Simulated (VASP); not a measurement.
# LiIn (Fd-3m) in VASP: settings compared, part 2 of 2

VASP 6.6.1. The steps go on from the part before.

## 3. Single point, BLYP

File INCAR:

```
PREC = Accurate ; ENCUT = 520
EDIFF = 1E-6 ; ISMEAR = 1
SIGMA = 0.05 ; LREAL = False
LASPH = True ; NELM = 100
ALGO = Normal ; ISIF = 2
LWAVE = False ; LCHARG = True
GGA = B5 ; ALDAX = 1.0
AGGAX = 1.0 ; AGGAC = 1.0
ALDAC = 0.0 ; LELF = True
LVHAR = True ; NBANDS = 24
```

File KPOINTS:

```
regular mesh
0
Gamma
  7 7 7
```

File POSCAR:

```
LiIn
1.0
    0.0000000000      3.3930000000      3.3930000000
    3.3930000000      0.0000000000      3.3930000000
    3.3930000000      3.3930000000      0.0000000000
Li In
2 2
Direct
    0.5000000000      0.5000000000      0.5000000000
    0.7500000000      0.7500000000      0.7500000000
    0.0000000000      0.0000000000      0.0000000000
    0.2500000000      0.2500000000      0.2500000000
```

Potentials or basis: VASP PAW PBE potentials, release 64 (Li_sv, In_d).

The run is started by

```sh
> cat potpaw_PBE.64/Li_sv/POTCAR potpaw_PBE.64/In_d/POTCAR > POTCAR
> mpirun -np 1 vasp_std > vasp.out
```

OUTCAR:

```text
PREC = Accurate
   ENCUT = 520
   EDIFF = 1E-6
   ISMEAR = 1
   LREAL = False
   LASPH = True
   NELM = 100
   ISIF = 2
   GGA = B5

 ion  position               nearest neighbor table
   1  0.500  0.500  0.500-   4 2.94   4 2.94   4 2.94   4 2.94
   2  0.750  0.750  0.750-   3 2.94   3 2.94   3 2.94   3 2.94
   3  0.000  0.000  0.000-   2 2.94   2 2.94   2 2.94   2 2.94   4 2.94   4 2.94   4 2.94   4 2.94

   4  0.250  0.250  0.250-   3 2.94   3 2.94   3 2.94   1 2.94   3 2.94   1 2.94   1 2.94   1 2.94

  LATTYP: Found a face centered cubic cell.
 ALAT       =     6.7860000000

  Lattice vectors:

 A1 = (   0.0000000000,   3.3930000000,   3.3930000000)
 A2 = (   3.3930000000,   0.0000000000,   3.3930000000)
 A3 = (   3.3930000000,   3.3930000000,   0.0000000000)

Analysis of symmetry for initial positions (statically):
=====================================================================
 Subroutine PRICEL returns:
 Original cell was already a primitive cell.

 Routine SETGRP: Setting up the symmetry group for a
 face centered cubic supercell.

 Subroutine GETGRP returns: Found 48 space group operations
 (whereof 24 operations were pure point group operations)
 out of a pool of 48 trial point group operations.

The static configuration has the point symmetry T_d .
 The point group associated with its full space group is O_h .

Analysis of symmetry for dynamics (positions and initial velocities):
=====================================================================
 Subroutine PRICEL returns:
 Original cell was already a primitive cell.

 Routine SETGRP: Setting up the symmetry group for a
 face centered cubic supercell.

 Subroutine GETGRP returns: Found 48 space group operations
 (whereof 24 operations were pure point group operations)
 out of a pool of 48 trial point group operations.

The dynamic configuration has the point symmetry T_d .
 The point group associated with its full space group is O_h .

 Subroutine INISYM returns: Found 48 space group operations
 (whereof 24 operations are pure point group operations),
 and found     1 'primitive' translations

----------------------------------------------------------------------------------------

                                     Primitive cell

  volume of cell :      78.1235

  direct lattice vectors                    reciprocal lattice vectors
     0.000000000  3.393000000  3.393000000    -0.147362216  0.147362216  0.147362216
     3.393000000  0.000000000  3.393000000     0.147362216 -0.147362216  0.147362216
     3.393000000  3.393000000  0.000000000     0.147362216  0.147362216 -0.147362216

  length of vectors
     4.798426617  4.798426617  4.798426617     0.255238846  0.255238846  0.255238846

  position of ions in fractional coordinates (direct lattice)
     0.500000000  0.500000000  0.500000000
     0.750000000  0.750000000  0.750000000
     0.000000000  0.000000000  0.000000000
     0.250000000  0.250000000  0.250000000

  ion indices of the primitive-cell ions
   primitive index   ion index
                 1           1
                 2           2
                 3           3
                 4           4

----------------------------------------------------------------------------------------

 KPOINTS: regular mesh

Automatic generation of k-mesh.
 Grid dimensions read from file:
 generate k-points for:    7    7    7

 Generating k-lattice:

  Cartesian coordinates                     Fractional coordinates (reciprocal lattice)
    -0.021051745  0.021051745  0.021051745     0.142857143  0.000000000  0.000000000
     0.021051745 -0.021051745  0.021051745     0.000000000  0.142857143  0.000000000
     0.021051745  0.021051745 -0.021051745     0.000000000  0.000000000  0.142857143

  Length of vectors
     0.036462692  0.036462692  0.036462692

  Shift w.r.t. Gamma in fractional coordinates (k-lattice)
     0.000000000  0.000000000  0.000000000

 Subroutine IBZKPT returns following result:
 ===========================================

 Found     20 irreducible k-points:

 Following reciprocal coordinates:
            Coordinates               Weight
  0.000000  0.000000  0.000000      1.000000
  0.142857  0.000000  0.000000      8.000000
  0.285714  0.000000  0.000000      8.000000
  0.428571  0.000000  0.000000      8.000000
  0.142857  0.142857  0.000000      6.000000
  0.285714  0.142857  0.000000     24.000000
[... 12 lines left out ...]
 -0.428571  0.428571  0.142857     24.000000
 -0.285714  0.428571  0.142857     24.000000
   k-points           NKPTS =     20   k-points in BZ     NKDIM =     20   number of bands    NBANDS=     24
   number of dos      NEDOS =    301   number of ions     NIONS =      4
   total plane-waves  NPLWV =  46656
   dimension x,y,z NGX =    36 NGY =   36 NGZ =   36
   dimension x,y,z NGXF=    72 NGYF=   72 NGZF=   72
   ions per type =               2   2
   NGX,Y,Z   is equivalent  to a cutoff of  12.47, 12.47, 12.47 a.u.
   NGXF,Y,Z  is equivalent  to a cutoff of  24.95, 24.95, 24.95 a.u.
 SYSTEM =  unknown system
   PREC   = accura    normal or accurate (medium, high low for compatibility)
   ISTART =      0    job   : 0-new  1-cont  2-samecut
   ICHARG =      2    charge: 1-file 2-atom 10-const
   ISPIN  =      1    spin polarized calculation?
   LNONCOLLINEAR =      F non collinear calculations
   LSORBIT =      F    spin-orbit coupling
   LASPH  =      T    aspherical Exc in radial PAW
   ENCUT  =  520.0 eV  38.22 Ry    6.18 a.u.   8.92  8.92  8.92*2*pi/ulx,y,z
   NELM   =    100;   NELMIN=  2; NELMDL= -5     # of ELM steps
   EDIFF  = 0.1E-05   stopping-criterion for ELM
   LREAL  =      F    real-space projection
   EDIFFG = 0.1E-04   stopping-criterion for IOM
   NSW    =      0    number of steps for IOM
   IBRION =     -1    ionic relax: 0-MD 1-quasi-New 2-CG
   NFREE  =      0    steps in history (QN), initial steepest desc. (CG)
   ISIF   =      2    stress and relaxation
   ISYM   =      2    0-nonsym 1-usesym 2-fastsym
   POTIM  = 0.5000    time-step for ionic-motion
   TEBEG  =    0.0;   TEEND  =   0.0 temperature during run
   PSTRESS=    0.0 pullay stress
   NELECT =      32.0000    total number of electrons
   NUPDOWN=      -1.0000    fix difference up-down
   EMIN   =  10.00;   EMAX   =-10.00  energy-range for DOS
   EFERMI =   0.00;   METHOD = LEGACY
   ISMEAR =     1;   SIGMA  =   0.05  broadening in eV -4-tet -1-fermi 0-gaus
   EFERMI_NEDOS =   21; number of points for ismear=-14 and -15
   IALGO  =     38    algorithm
   IMIX   =      4    mixing-type and parameters
     AMIX     =   0.40;   BMIX     =  1.00
     AMIX_MAG =   1.60;   BMIX_MAG =  1.00
  volume/ion in A,a.u.               =      19.53       131.80
  Fermi-wavevector in a.u.,A,eV,Ry     =   1.215806  2.297540 20.111919  1.478184
  Thomas-Fermi vector in A             =   2.351181
   LORBIT       =      0    0 simple, 1 ext, 2 COOP (PROOUT), +10 PAW based schemes
   GGA     = B5    functional components
   LHFCALC =     F    Hartree Fock is set to
   AEXX    =    0.0000 exact exchange contribution
   IVDW    =     0    specifies the selected vdW correction
   LEPSILON=     F    determine dielectric tensor
   LRPA    =     F    only Hartree local field effects (RPA)
 non-spin polarized calculation
 Methfessel and Paxton  Order N= 1 SIGMA  =   0.05
  energy-cutoff  :      520.00
  volume of cell :       78.12
 maximum number of plane-waves:      2126
   NGX = 17   NGY = 17   NGZ = 17

 number of electron      31.9999985 magnetization

 Free energy of the ion-electron system (eV)
  ---------------------------------------------------
  ext. energy  EPLUGINS =         0.00000000
  ---------------------------------------------------
  free energy    TOTEN  =        -7.86110334 eV

  energy without entropy =       -7.86119081  energy(sigma->0) =       -7.86113249

 E-fermi :   7.0638     XC(G=0):  -8.9583

 val. band max:        7.0294182371   @ k =   0.4286   0.4286   0.0000
 cond. band min:       7.0913008369   @ k =  -0.4286   0.4286   0.0000
 fundamental gap:      0.0618825999
 Fermi energy:         7.0638103450

 k-point     1 :       0.0000    0.0000    0.0000
  band No.  band energies     occupation
      1     -41.5099      2.00000
      2     -41.4924      2.00000
      3      -8.2832      2.00000
      4      -8.2832      2.00000
      5      -8.2832      2.00000
      6      -8.2343      2.00000
[... 529 lines left out ...]
     23      13.8580      0.00000
     24      15.5502      0.00000

------------------------ aborting loop because EDIFF is reached ----------------------------------------

  FORCE on cell =-STRESS in cart. coord.  units (eV):
  Direction    XX          YY          ZZ          XY          YZ          ZX
  --------------------------------------------------------------------------------------
  -------------------------------------------------------------------------------------
  Total        1.8995925      1.8995925      1.8995925     -0.0000000      0.0000000     -0.0000000
  in kB       38.9573543     38.9573543     38.9573543     -0.0000000      0.0000000     -0.0000000
  external PRESSURE =      38.9573543 kB  Pullay stress =       0.0000000 kB

 VOLUME and BASIS-vectors are now :
 -----------------------------------------------------------------------------
  energy-cutoff  :      520.00
  volume of cell :       78.12
      direct lattice vectors                 reciprocal lattice vectors
     0.000000000  3.393000000  3.393000000    -0.147362216  0.147362216  0.147362216
     3.393000000  0.000000000  3.393000000     0.147362216 -0.147362216  0.147362216
     3.393000000  3.393000000  0.000000000     0.147362216  0.147362216 -0.147362216

 POSITION                                       TOTAL-FORCE (eV/Angst)
 -----------------------------------------------------------------------------------
      3.39300      3.39300      3.39300        -0.000000     -0.000000     -0.000000
      5.08950      5.08950      5.08950         0.000000      0.000000      0.000000
      0.00000      0.00000      0.00000        -0.000000     -0.000000     -0.000000
      1.69650      1.69650      1.69650         0.000000      0.000000      0.000000
 -----------------------------------------------------------------------------------
    total drift:                                0.000000      0.000000      0.000000

  FREE ENERGIE OF THE ION-ELECTRON SYSTEM (eV)
  ---------------------------------------------------
  free  energy   TOTEN  =        -7.8611033374 eV

  energy  without entropy=       -7.8611908084  energy(sigma->0) =       -7.86113249
```

OSZICAR:

```text
N       E                     dE             d eps       ncg     rms          rms(c)
DAV:   1     0.269401577195E+03    0.26940E+03   -0.14767E+04   960   0.168E+03
DAV:   2     0.168599013386E+02   -0.25254E+03   -0.24426E+03   984   0.406E+02
DAV:   3    -0.538442201798E+01   -0.22244E+02   -0.21973E+02  1496   0.121E+02
DAV:   4    -0.785604169049E+01   -0.24716E+01   -0.24064E+01  1752   0.318E+01
DAV:   5    -0.805722131891E+01   -0.20118E+00   -0.20113E+00  1352   0.539E+00    0.569E+00
DAV:   6    -0.788409257704E+01    0.17313E+00   -0.39099E-01  1288   0.940E+00    0.249E+00
DAV:   7    -0.786128932774E+01    0.22803E-01   -0.93767E-02  1376   0.380E+00    0.824E-01
DAV:   8    -0.786056524459E+01    0.72408E-03   -0.84488E-03  1688   0.937E-01    0.385E-01
DAV:   9    -0.786100218580E+01   -0.43694E-03   -0.21188E-03  1256   0.315E-01    0.423E-02
DAV:  10    -0.786108775552E+01   -0.85570E-04   -0.29391E-04  1552   0.750E-02    0.252E-02
DAV:  11    -0.786110218368E+01   -0.14428E-04   -0.32196E-05  1208   0.285E-02    0.127E-02
DAV:  12    -0.786110540945E+01   -0.32258E-05   -0.27062E-06  1088   0.981E-03    0.687E-03
DAV:  13    -0.786110315137E+01    0.22581E-05   -0.73487E-07   904   0.613E-03    0.108E-03
DAV:  14    -0.786110333737E+01   -0.18600E-06   -0.67250E-08   736   0.225E-03
   1 F= -.78611033E+01 E0= -.78611325E+01  d E =0.874710E-04
```

Run time: 54 s. Hardware: 1 thread of AMD EPYC 7R13 (Zen 3), shared host; peak memory 0.18 GiB.

Results:

```
Free energy            : -7.8611 eV
Band gap on the k mesh : zero (bands 16 and 17 overlap by 0.72 eV)
```

Caveat: the cutoff is under 1.25 times the usual one of these potentials, so pressure, stress and relaxed cells hold a basis-set (Pulay) error; the PAW data sets were made with another functional, which shifts forces and pressure a little; spin-orbit coupling is left out, which moves the levels of the heavy elements.

## 4. Single point, PBEsol

File INCAR:

```
SYSTEM = LiIn
PREC = Accurate
ENCUT = 520
EDIFF = 1E-7
ISMEAR = 1
SIGMA = 0.05
LREAL = .False.
LASPH = .True.
NELM = 100
ALGO = Normal
ISIF = 2
LWAVE = .False.
LCHARG = .True.
GGA = PS
LELF = .True.
LVHAR = .True.
NBANDS = 24
```

File KPOINTS:

```
Automatic mesh
0
Gamma
  7 7 7
  0 0 0
```

POSCAR is that of step 3.

The run is started by

```sh
> cat potpaw_PBE.64/Li_sv/POTCAR potpaw_PBE.64/In_d/POTCAR > POTCAR
> mpirun -np 1 vasp_std > vasp.out
```

It took 35 s on 1 thread of AMD EPYC 7R13 (Zen 3), shared host; peak memory 0.18 GiB.

The run converged. Its results:

```
Free energy            : -11.0863 eV
Band gap on the k mesh : zero (bands 16 and 17 overlap by 0.72 eV)
```

Levels at points of the mesh, in eV from the Fermi level:
```
           k point  band 13  band 14  band 15  band 16  band 17  band 18  band 19  band 20
(0.00, 0.00, 0.00)    -9.33     0.56     0.65     0.65     0.65     1.03     1.03     1.03
```

Caveat: the cutoff is under 1.25 times the usual one of these potentials, so pressure, stress and relaxed cells hold a basis-set (Pulay) error; the PAW data sets were made with another functional, which shifts forces and pressure a little; spin-orbit coupling is left out, which moves the levels of the heavy elements.

## 5. Overview

```csv
level,potentials or basis,gap on the mesh (eV)
LDA,"VASP PAW LDA potentials, release 64 (Li_sv, In_d)",none
BLYP,"VASP PAW PBE potentials, release 64 (Li_sv, In_d)",none
PBEsol,"VASP PAW PBE potentials, release 64 (Li_sv, In_d)",none
```

Alike in all rows: task single point; no spin polarisation; cell as given; k mesh 7 × 7 × 7; cutoff (eV) 520; smearing methfessel-paxton 0.05 eV.

Caveats: the cutoff is under 1.25 times the usual one of these potentials, so pressure, stress and relaxed cells hold a basis-set (Pulay) error; spin-orbit coupling is left out, which moves the levels of the heavy elements; the PAW data sets were made with another functional, which shifts forces and pressure a little (at least some runs).

Total energies depend on the potentials used, so only differences within one code and one set of settings carry meaning.
